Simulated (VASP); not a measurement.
# EuMn2As2 (P-3m1) in VASP: single point with PBEsol

Aim: the single point of EuMn2As2 with PBEsol.

All numbers are computed with VASP 6.6.1; they aren't measurements. Logs are shortened: lines on timing, memory, paths and dates and some standing lists are left out, and cuts for length are marked.

## (1) The cell of the first run

Symmetry: P-3m1, No. 164, trigonal system. Conventional cell: a = 4.287 Å, b = 4.287 Å, c = 7.225 Å, α = 90.00°, β = 90.00°, γ = 120.00°. Within 3.4 Å of As (site symmetry 3m) lie 4 Mn at 2.60 to 2.62 Å and 3 Eu at 3.11 Å. Within 4.1 Å of Eu (site symmetry -3m) lie 6 As at 3.11 Å and 6 Mn at 3.70 Å. Mn (site symmetry 3m) has 4 As at 2.60 to 2.62 Å and 3 Mn at 3.02 Å within 3.4 Å.

## (2) Single point, PBEsol, collinear spin, ferromagnetic start

INCAR reads:

```
SYSTEM = EuMn2As2
PREC = Accurate ; ENCUT = 520
EDIFF = 1E-6 ; ISMEAR = -1
SIGMA = 0.1 ; LREAL = .False.
LASPH = .True. ; NELM = 150
ALGO = Normal ; ISIF = 2
LWAVE = .False. ; LCHARG = .False.
ISPIN = 2 ; MAGMOM = 0 0 7 4.5 4.5
LORBIT = 11 ; LMAXMIX = 6
GGA = PS ; NBANDS = 38
```

KPOINTS reads:

```
Automatic mesh
0
Gamma
  6 6 3
  0 0 0
```

POSCAR reads:

```
EuMn2As2
1.0
    4.2869996100      0.0000000000      0.0000000000
   -2.1434998000      3.7126505700      0.0000000000
    0.0000000000      0.0000000000      7.2250000000
As Eu Mn
2 1 2
Direct
    0.3333333300      0.6666666700      0.2600000000
    0.6666666700      0.3333333300      0.7400000000
    0.0000000000      0.0000000000      0.0000000000
    0.3333333300      0.6666666700      0.6200000000
    0.6666666700      0.3333333300      0.3800000000
```

Potentials or basis: VASP PAW PBE potentials, release 64 (As, Eu, Mn_pv).

The run is started by

```bash
$ cat potpaw_PBE.64/As/POTCAR potpaw_PBE.64/Eu/POTCAR potpaw_PBE.64/Mn_pv/POTCAR > POTCAR
$ mpirun -np 1 vasp_std > vasp.out
```

OUTCAR:

```text
SYSTEM = EuMn2As2
   PREC = Accurate
   ENCUT = 520
   EDIFF = 1E-6
   ISMEAR = -1
   LREAL = .False.
   LASPH = .True.
   NELM = 150
   ISIF = 2
   ISPIN = 2
   LORBIT = 11
   GGA = PS

 ion  position               nearest neighbor table
   1  0.333  0.667  0.260-   4 2.60   5 2.62   5 2.62   5 2.62   3 3.11   3 3.11   3 3.11
   2  0.667  0.333  0.740-   5 2.60   4 2.62   4 2.62   4 2.62   3 3.11   3 3.11   3 3.11
   3  0.000  0.000  0.000-   1 3.11   2 3.11   1 3.11   2 3.11   2 3.11   1 3.11
   4  0.333  0.667  0.620-   1 2.60   2 2.62   2 2.62   2 2.62   5 3.02   5 3.02   5 3.02
   5  0.667  0.333  0.380-   2 2.60   1 2.62   1 2.62   1 2.62   4 3.02   4 3.02   4 3.02

  LATTYP: Found a hexagonal cell.
 ALAT       =     4.2869996100
 C/A-ratio  =     1.6853278883

  Lattice vectors:

 A1 = (   4.2869996100,   0.0000000000,   0.0000000000)
 A2 = (  -2.1434998000,   3.7126505700,   0.0000000000)
 A3 = (   0.0000000000,   0.0000000000,   7.2250000000)

Analysis of symmetry for initial positions (statically):
=====================================================================
 Subroutine PRICEL returns:
 Original cell was already a primitive cell.

 Routine SETGRP: Setting up the symmetry group for a
 hexagonal supercell.

 Subroutine GETGRP returns: Found 12 space group operations
 (whereof 12 operations were pure point group operations)
 out of a pool of 24 trial point group operations.

The static configuration has the point symmetry D_3d.

Analysis of symmetry for dynamics (positions and initial velocities):
=====================================================================
 Subroutine PRICEL returns:
 Original cell was already a primitive cell.

 Routine SETGRP: Setting up the symmetry group for a
 hexagonal supercell.

 Subroutine GETGRP returns: Found 12 space group operations
 (whereof 12 operations were pure point group operations)
 out of a pool of 24 trial point group operations.

The dynamic configuration has the point symmetry D_3d.

Analysis of structural, dynamic, and magnetic symmetry:
=====================================================================
 Subroutine PRICEL returns:
 Original cell was already a primitive cell.

 Routine SETGRP: Setting up the symmetry group for a
 hexagonal supercell.

 Subroutine GETGRP returns: Found 12 space group operations
 (whereof 12 operations were pure point group operations)
 out of a pool of 24 trial point group operations.

The overall configuration has the point symmetry D_3d.

 Subroutine INISYM returns: Found 12 space group operations
 (whereof 12 operations are pure point group operations),
 and found     1 'primitive' translations

----------------------------------------------------------------------------------------

                                     Primitive cell

  volume of cell :     114.9941

  direct lattice vectors                    reciprocal lattice vectors
     4.286999610  0.000000000  0.000000000     0.233263376  0.134674672  0.000000000
    -2.143499800  3.712650570  0.000000000     0.000000000  0.269349345  0.000000000
     0.000000000  0.000000000  7.225000000     0.000000000  0.000000000  0.138408304

  length of vectors
     4.286999610  4.286999609  7.225000000     0.269349345  0.269349345  0.138408304

  position of ions in fractional coordinates (direct lattice)
     0.333333330  0.666666670  0.260000000
     0.666666670  0.333333330  0.740000000
     0.000000000  0.000000000  0.000000000
     0.333333330  0.666666670  0.620000000
     0.666666670  0.333333330  0.380000000

  ion indices of the primitive-cell ions
   primitive index   ion index
                 1           1
                 2           2
                 3           3
                 4           4
                 5           5

----------------------------------------------------------------------------------------

 KPOINTS: Automatic mesh

Automatic generation of k-mesh.
 Grid dimensions read from file:
 generate k-points for:    6    6    3

 Generating k-lattice:

  Cartesian coordinates                     Fractional coordinates (reciprocal lattice)
     0.038877229  0.022445779  0.000000000     0.166666667  0.000000000  0.000000000
     0.000000000  0.044891558  0.000000000     0.000000000  0.166666667  0.000000000
     0.000000000  0.000000000  0.046136101     0.000000000  0.000000000  0.333333333

  Length of vectors
     0.044891558  0.044891558  0.046136101

  Shift w.r.t. Gamma in fractional coordinates (k-lattice)
     0.000000000  0.000000000  0.000000000

 Subroutine IBZKPT returns following result:
 ===========================================

 Found     17 irreducible k-points:

 Following reciprocal coordinates:
            Coordinates               Weight
  0.000000  0.000000  0.000000      1.000000
  0.166667  0.000000  0.000000      6.000000
  0.333333  0.000000  0.000000      6.000000
  0.500000  0.000000  0.000000      3.000000
  0.166667  0.166667  0.000000      6.000000
  0.333333  0.166667  0.000000     12.000000
[... 9 lines left out ...]
 -0.166667  0.500000  0.333333     12.000000
  0.333333  0.333333  0.333333      4.000000
   k-points           NKPTS =     17   k-points in BZ     NKDIM =     17   number of bands    NBANDS=     38
   number of dos      NEDOS =    301   number of ions     NIONS =      5
   total plane-waves  NPLWV =  55296
   dimension x,y,z NGX =    32 NGY =   32 NGZ =   54
   dimension x,y,z NGXF=    64 NGYF=   64 NGZF=  108
   ions per type =               2   1   2
   NGX,Y,Z   is equivalent  to a cutoff of  12.41, 12.41, 12.43 a.u.
   NGXF,Y,Z  is equivalent  to a cutoff of  24.82, 24.82, 24.85 a.u.
 SYSTEM =  EuMn2As2
   PREC   = accura    normal or accurate (medium, high low for compatibility)
   ISTART =      0    job   : 0-new  1-cont  2-samecut
   ICHARG =      2    charge: 1-file 2-atom 10-const
   ISPIN  =      2    spin polarized calculation?
   LNONCOLLINEAR =      F non collinear calculations
   LSORBIT =      F    spin-orbit coupling
   LASPH  =      T    aspherical Exc in radial PAW
   ENCUT  =  520.0 eV  38.22 Ry    6.18 a.u.   7.97  7.97 13.43*2*pi/ulx,y,z
   NELM   =    150;   NELMIN=  2; NELMDL= -5     # of ELM steps
   EDIFF  = 0.1E-05   stopping-criterion for ELM
   LREAL  =      F    real-space projection
[... 7 lines left out ...]
   TEBEG  =    0.0;   TEEND  =   0.0 temperature during run
   PSTRESS=    0.0 pullay stress
   NELECT =      53.0000    total number of electrons
   NUPDOWN=      -1.0000    fix difference up-down
   EMIN   =  10.00;   EMAX   =-10.00  energy-range for DOS
   EFERMI =   0.00;   METHOD = LEGACY
   ISMEAR =    -1;   SIGMA  =   0.10  broadening in eV -4-tet -1-fermi 0-gaus
   EFERMI_NEDOS =   21; number of points for ismear=-14 and -15
   IALGO  =     38    algorithm
   IMIX   =      4    mixing-type and parameters
     AMIX     =   0.40;   BMIX     =  1.00
     AMIX_MAG =   1.60;   BMIX_MAG =  1.00
  volume/ion in A,a.u.               =      23.00       155.20
  Fermi-wavevector in a.u.,A,eV,Ry     =   1.264566  2.389684 21.757462  1.599128
  Thomas-Fermi vector in A             =   2.397865
   LORBIT       =     11    0 simple, 1 ext, 2 COOP (PROOUT), +10 PAW based schemes
   GGA     = PS    functional components
   LHFCALC =     F    Hartree Fock is set to
   AEXX    =    0.0000 exact exchange contribution
   IVDW    =     0    specifies the selected vdW correction
   LEPSILON=     F    determine dielectric tensor
   LRPA    =     F    only Hartree local field effects (RPA)
 spin polarized calculation
  energy-cutoff  :      520.00
  volume of cell :      114.99
 maximum number of plane-waves:      3120
   NGX = 15   NGY = 15   NGZ = 27

 number of electron      53.0000018 magnetization      15.1014201

 Free energy of the ion-electron system (eV)
  ---------------------------------------------------
  ext. energy  EPLUGINS =         0.00000000
  ---------------------------------------------------
  free energy    TOTEN  =       -43.19712030 eV

  energy without entropy =      -42.95778200  energy(sigma->0) =      -43.07745115

 E-fermi :   4.2597     XC(G=0): -10.1920

 val. band max:        4.2375367493   @ k =  -0.1667   0.5000   0.3333
 cond. band min:       4.2828293860   @ k =   0.1667   0.1667   0.0000
 fundamental gap:      0.0452926367
 Fermi energy:         4.2596905793

 spin component 1

 k-point     1 :       0.0000    0.0000    0.0000
  band No.  band energies     occupation
      1     -45.6919      1.00000
      2     -45.6919      1.00000
      3     -45.6717      1.00000
      4     -45.6717      1.00000
      5     -45.6544      1.00000
      6     -45.6355      1.00000
[... 30 lines left out ...]
     37       5.9575      0.00000
     38       6.5791      0.00000
[... 654 lines left out ...]
     37       6.8163      0.00000
     38       7.4479      0.00000
 Fermi energy:         4.2596905793

 spin component 2

 k-point     1 :       0.0000    0.0000    0.0000
  band No.  band energies     occupation
      1     -41.7277      1.00000
      2     -41.7055      1.00000
      3     -41.6851      1.00000
      4     -41.6851      1.00000
      5     -41.6612      1.00000
      6     -41.6612      1.00000
[... 30 lines left out ...]
     37       8.5873      0.00000
     38       8.7324      0.00000
[... 654 lines left out ...]
     37       8.7391      0.00000
     38       8.9586      0.00000

------------------------ aborting loop because EDIFF is reached ----------------------------------------

  FORCE on cell =-STRESS in cart. coord.  units (eV):
  Direction    XX          YY          ZZ          XY          YZ          ZX
  --------------------------------------------------------------------------------------
  -------------------------------------------------------------------------------------
  Total       -4.7684125     -4.7684125     -4.7019233     -0.0000000      0.0000000      0.0000000
  in kB      -66.4368490    -66.4368491    -65.5104756     -0.0000001      0.0000000      0.0000000
  external PRESSURE =     -66.1280579 kB  Pullay stress =       0.0000000 kB

 VOLUME and BASIS-vectors are now :
 -----------------------------------------------------------------------------
  energy-cutoff  :      520.00
  volume of cell :      114.99
      direct lattice vectors                 reciprocal lattice vectors
     4.286999610  0.000000000  0.000000000     0.233263376  0.134674672  0.000000000
    -2.143499800  3.712650570  0.000000000     0.000000000  0.269349345  0.000000000
     0.000000000  0.000000000  7.225000000     0.000000000  0.000000000  0.138408304

 POSITION                                       TOTAL-FORCE (eV/Angst)
 -----------------------------------------------------------------------------------
     -0.00000      2.47510      1.87850        -0.000000      0.000000      0.296183
      2.14350      1.23755      5.34650         0.000000     -0.000000     -0.296183
      0.00000      0.00000      0.00000         0.000000      0.000000      0.000000
     -0.00000      2.47510      4.47950        -0.000000     -0.000000      0.070936
      2.14350      1.23755      2.74550         0.000000      0.000000     -0.070936
 -----------------------------------------------------------------------------------
    total drift:                                0.000000     -0.000000      0.000000

  FREE ENERGIE OF THE ION-ELECTRON SYSTEM (eV)
  ---------------------------------------------------
  free  energy   TOTEN  =       -43.1971202991 eV

  energy  without entropy=      -42.9577820046  energy(sigma->0) =      -43.07745115

 total charge

# of ion       s       p       d       f       tot
--------------------------------------------------
    1        1.203   1.572   0.030   0.000   2.805
    2        1.203   1.572   0.030   0.000   2.805
    3        2.030   5.706   0.372   6.551  14.660
    4        0.265   6.199   4.959   0.000  11.423
    5        0.265   6.199   4.959   0.000  11.423
--------------------------------------------------
tot          4.968  21.249  10.349   6.551  43.116

 magnetization (x)

# of ion       s       p       d       f       tot
--------------------------------------------------
    1       -0.001  -0.067   0.012   0.000  -0.056
    2       -0.001  -0.067   0.012   0.000  -0.056
    3       -0.007  -0.098   0.115   6.524   6.534
    4        0.035   0.039   3.742   0.000   3.816
    5        0.035   0.039   3.742   0.000   3.816
--------------------------------------------------
tot          0.060  -0.154   7.623   6.524  14.053
```

It took 22 min on 1 thread of Oxide Virtual Turin-like, shared host; peak memory 0.33 GiB.

Results:

- Free energy: -43.1971 eV
- Pressure: -6.6 GPa
- Largest force: 0.296 eV/Å
- Net moment: 15.10 μB per cell
- Site moments: As -0.06; Eu +6.53; Mn +3.82 μB
- Valence electrons inside the program's atomic spheres: As 2.81; Eu 14.66; Mn 11.42

Forces in eV/Å, atoms in the order of the input:
```
As   0.000  0.000  0.296
As   0.000  0.000 -0.296
Eu   0.000  0.000  0.000
Mn   0.000  0.000  0.071
Mn   0.000  0.000 -0.071
```

Caveat: the cell stands under tension; the PAW data sets were made with another functional, which shifts forces and pressure a little; spin-orbit coupling is left out, which moves the levels of the heavy elements; semilocal functionals describe open f shells poorly, which spoils levels, moments and volumes; the run started ferromagnetic, and an antiferromagnetic order may lie lower in energy.
